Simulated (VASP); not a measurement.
# NbRu (Pm-3m) in VASP: notebook, part 2 of 2

VASP 6.6.1. The steps go on from the part before.

### 6 Single point, r2SCAN

This run uses another cell than the first one, of 17.27 Å³/atom, 1.126 times its volume.

Contents of POSCAR:

```
NbRu
1.0
    3.2566242437      0.0000000000      0.0000000000
    0.0000000000      3.2566242437      0.0000000000
    0.0000000000      0.0000000000      3.2566242437
Nb Ru
1 1
Direct
    0.0000000000      0.0000000000      0.0000000000
    0.5000000000      0.5000000000      0.5000000000
```

Contents of INCAR.step1:

```
  ALGO = Normal
  EDIFF = 1E-4
  ENCUT = 520
  GGA = PE
  ISMEAR = 1
  LASPH = True
  LCHARG = False
  LREAL = False
  LWAVE = True
  NBANDS = 20
  NELM = 60
  PREC = Accurate
  SIGMA = 0.05
```

Contents of INCAR.step2:

```
  ALGO = Normal
  EDIFF = 1E-6
  ENCUT = 520
  ISIF = 2
  ISMEAR = 1
  ISTART = 1
  LASPH = True
  LCHARG = False
  LMIXTAU = True
  LREAL = False
  LWAVE = False
  METAGGA = R2SCAN
  NBANDS = 20
  NELM = 60
  PREC = Accurate
  SIGMA = 0.05
```

Contents of KPOINTS:

```
k-points
0
Gamma
  7 7 7
```

Potentials or basis: VASP PAW PBE potentials, release 64 (Nb_sv, Ru_pv).

Command:

```sh
cat potpaw_PBE.64/Nb_sv/POTCAR potpaw_PBE.64/Ru_pv/POTCAR > POTCAR
cp INCAR.step1 INCAR
mpirun -np 1 vasp_std > vasp.out
cp INCAR.step2 INCAR
mpirun -np 1 vasp_std > vasp.out
```

OUTCAR:

```text
EDIFF = 1E-6
   ENCUT = 520
   ISIF = 2
   ISMEAR = 1
   ISTART = 1
   LASPH = True
   LREAL = False
   METAGGA = R2SCAN
   NELM = 60
   PREC = Accurate

 ion  position               nearest neighbor table
   1  0.000  0.000  0.000-   2 2.82   2 2.82   2 2.82   2 2.82   2 2.82   2 2.82   2 2.82   2 2.82

   2  0.500  0.500  0.500-   1 2.82   1 2.82   1 2.82   1 2.82   1 2.82   1 2.82   1 2.82   1 2.82

  LATTYP: Found a simple cubic cell.
 ALAT       =     3.2566242437

  Lattice vectors:

 A1 = (   3.2566242437,   0.0000000000,   0.0000000000)
 A2 = (   0.0000000000,   3.2566242437,   0.0000000000)
 A3 = (   0.0000000000,   0.0000000000,   3.2566242437)

Analysis of symmetry for initial positions (statically):
=====================================================================
 Subroutine PRICEL returns:
 Original cell was already a primitive cell.

 Routine SETGRP: Setting up the symmetry group for a
 simple cubic supercell.

 Subroutine GETGRP returns: Found 48 space group operations
 (whereof 48 operations were pure point group operations)
 out of a pool of 48 trial point group operations.

The static configuration has the point symmetry O_h .

Analysis of symmetry for dynamics (positions and initial velocities):
=====================================================================
 Subroutine PRICEL returns:
 Original cell was already a primitive cell.

 Routine SETGRP: Setting up the symmetry group for a
 simple cubic supercell.

 Subroutine GETGRP returns: Found 48 space group operations
 (whereof 48 operations were pure point group operations)
 out of a pool of 48 trial point group operations.

The dynamic configuration has the point symmetry O_h .

 Subroutine INISYM returns: Found 48 space group operations
[... 104 lines left out ...]
   NUPDOWN=      -1.0000    fix difference up-down
   EMIN   =  10.00;   EMAX   =-10.00  energy-range for DOS
   EFERMI =   0.00;   METHOD = LEGACY
   ISMEAR =     1;   SIGMA  =   0.05  broadening in eV -4-tet -1-fermi 0-gaus
   EFERMI_NEDOS =   21; number of points for ismear=-14 and -15
   IALGO  =     38    algorithm
   IMIX   =      4    mixing-type and parameters
     AMIX     =   0.40;   BMIX     =  1.00
     AMIX_MAG =   1.60;   BMIX_MAG =  1.00
  volume/ion in A,a.u.               =      17.27       116.54
  Fermi-wavevector in a.u.,A,eV,Ry     =   1.508094  2.849885 30.944380  2.274348
  Thomas-Fermi vector in A             =   2.618594
   LORBIT       =      0    0 simple, 1 ext, 2 COOP (PROOUT), +10 PAW based schemes
   METAGGA = R2SCAN    functional components
   LHFCALC =     F    Hartree Fock is set to
   AEXX    =    0.0000 exact exchange contribution
   IVDW    =     0    specifies the selected vdW correction
   LEPSILON=     F    determine dielectric tensor
   LRPA    =     F    only Hartree local field effects (RPA)
 non-spin polarized calculation
 Methfessel and Paxton  Order N= 1 SIGMA  =   0.05
  energy-cutoff  :      520.00
  volume of cell :       34.54
 maximum number of plane-waves:       941
   NGX = 13   NGY = 13   NGZ = 13

 number of electron      27.0000006 magnetization

 Free energy of the ion-electron system (eV)
  ---------------------------------------------------
  ext. energy  EPLUGINS =         0.00000000
  ---------------------------------------------------
  free energy    TOTEN  =       -50.53781158 eV

  energy without entropy =      -50.53896413  energy(sigma->0) =      -50.53819577

 E-fermi :  11.2640     XC(G=0): -13.8483

 val. band max:       11.2307009302   @ k =   0.4286   0.4286   0.4286
 cond. band min:      11.3329164638   @ k =   0.4286   0.4286   0.2857
 fundamental gap:      0.1022155336
 Fermi energy:        11.2639563682

 k-point     1 :       0.0000    0.0000    0.0000
  band No.  band energies     occupation
      1     -46.3310      2.00000
      2     -33.1621      2.00000
      3     -33.1621      2.00000
      4     -33.1621      2.00000
      5     -21.4726      2.00000
      6     -21.4726      2.00000
[... 449 lines left out ...]
     19      18.9974      0.00000
     20      19.7129      0.00000

------------------------ aborting loop because EDIFF is reached ----------------------------------------

  FORCE on cell =-STRESS in cart. coord.  units (eV):
  Direction    XX          YY          ZZ          XY          YZ          ZX
  --------------------------------------------------------------------------------------
  -------------------------------------------------------------------------------------
  Total       -4.0805013     -4.0805013     -4.0805013      0.0000000     -0.0000000      0.0000000
  in kB     -189.2871560   -189.2871560   -189.2871560      0.0000000     -0.0000000      0.0000000
  external PRESSURE =    -189.2871560 kB  Pullay stress =       0.0000000 kB

 VOLUME and BASIS-vectors are now :
 -----------------------------------------------------------------------------
  energy-cutoff  :      520.00
  volume of cell :       34.54
      direct lattice vectors                 reciprocal lattice vectors
     3.256624244  0.000000000  0.000000000     0.307066436  0.000000000  0.000000000
     0.000000000  3.256624244  0.000000000     0.000000000  0.307066436  0.000000000
     0.000000000  0.000000000  3.256624244     0.000000000  0.000000000  0.307066436

 POSITION                                       TOTAL-FORCE (eV/Angst)
 -----------------------------------------------------------------------------------
      0.00000      0.00000      0.00000         0.000000      0.000000      0.000000
      1.62831      1.62831      1.62831         0.000000      0.000000      0.000000
 -----------------------------------------------------------------------------------
    total drift:                                0.000000      0.000000     -0.000000

  FREE ENERGIE OF THE ION-ELECTRON SYSTEM (eV)
  ---------------------------------------------------
  free  energy   TOTEN  =       -50.5378115827 eV

  energy  without entropy=      -50.5389641346  energy(sigma->0) =      -50.53819577
```

OUTCAR.step1:

```text
EDIFF = 1E-4
   ENCUT = 520
   GGA = PE
   ISMEAR = 1
   LASPH = True
[... 675 lines left out ...]
 -----------------------------------------------------------------------------------
      0.00000      0.00000      0.00000         0.000000      0.000000      0.000000
      1.62831      1.62831      1.62831         0.000000      0.000000      0.000000
 -----------------------------------------------------------------------------------
    total drift:                                0.000000      0.000000     -0.000000

  FREE ENERGIE OF THE ION-ELECTRON SYSTEM (eV)
  ---------------------------------------------------
  free  energy   TOTEN  =       -19.6835753514 eV

  energy  without entropy=      -19.6847986132  energy(sigma->0) =      -19.68398311
```

OSZICAR.step1:

```text
N       E                     dE             d eps       ncg     rms          rms(c)
DAV:   1     0.295348801123E+03    0.29535E+03   -0.15856E+04   800   0.141E+03
DAV:   2    -0.107601599402E+02   -0.30611E+03   -0.30073E+03   876   0.495E+02
DAV:   3    -0.204225393160E+02   -0.96624E+01   -0.91150E+01  1172   0.819E+01
DAV:   4    -0.209576624421E+02   -0.53512E+00   -0.52581E+00  1124   0.155E+01
DAV:   5    -0.209731854791E+02   -0.15523E-01   -0.15515E-01  1164   0.244E+00    0.102E+01
DAV:   6    -0.198255134668E+02    0.11477E+01   -0.22836E+00  1124   0.142E+01    0.384E+00
DAV:   7    -0.198781782807E+02   -0.52665E-01   -0.21709E+00   896   0.896E+00    0.358E+00
DAV:   8    -0.196837551108E+02    0.19442E+00   -0.10023E+00  1204   0.567E+00    0.123E+00
DAV:   9    -0.196842321019E+02   -0.47699E-03   -0.58015E-02   996   0.197E+00    0.207E-01
DAV:  10    -0.196835867599E+02    0.64534E-03   -0.35792E-03  1340   0.466E-01    0.353E-02
DAV:  11    -0.196835753514E+02    0.11409E-04   -0.10527E-04   624   0.858E-02
   1 F= -.19683575E+02 E0= -.19683983E+02  d E =0.122326E-02
```

Run time: 27 s. Hardware: 1 thread of AMD EPYC 9R45 (Zen 5), shared host; peak memory 0.12 GiB.

What came out:

```yaml
Free_energy: -50.5378 eV
Pressure: -18.9 GPa
Band_gap_on_the_k_mesh: none (metal or under the smearing width)
```

Levels at points of the mesh, in eV from the Fermi level:
```tsv
k point	band 11	band 12	band 13	band 14	band 15	band 16
(0.00, 0.00, 0.00)	-2.24	-2.24	-2.24	0.87	0.87	3.16
```

Caveat: so large a pressure means that the cell lies far from this level's equilibrium, or that cutoff or potentials fall short; the potentials were made for another functional, which shifts forces and pressure.

### 7 The runs side by side

```csv
cell,gap on the mesh (eV),pressure (GPa)
"Pm-3m, 15.33 Å³/atom",none,7.3
"Pm-3m, 15.82 Å³/atom",none,-0.9
"Pm-3m, 16.3 Å³/atom",none,-7.9
"Pm-3m, 16.79 Å³/atom",none,-13.9
"Pm-3m, 17.27 Å³/atom",none,-18.9
```

Alike in all rows: task single point; level r2SCAN; potentials or basis VASP PAW PBE potentials, release 64 (Nb_sv, Ru_pv); no spin polarisation; k mesh 7 × 7 × 7; cutoff (eV) 520; smearing methfessel-paxton 0.05 eV.

Every run on the cell as given and a fine mesh finds a metal.

Caveats: the PAW data sets were made with another functional, which shifts forces and pressure a little (some runs); so large a pressure means that the cell lies far from this level's equilibrium, or that cutoff or potentials fall short (some runs); the potentials were made for another functional, which shifts forces and pressure (some runs).

Absolute energies hang on the potentials; compare differences alone.
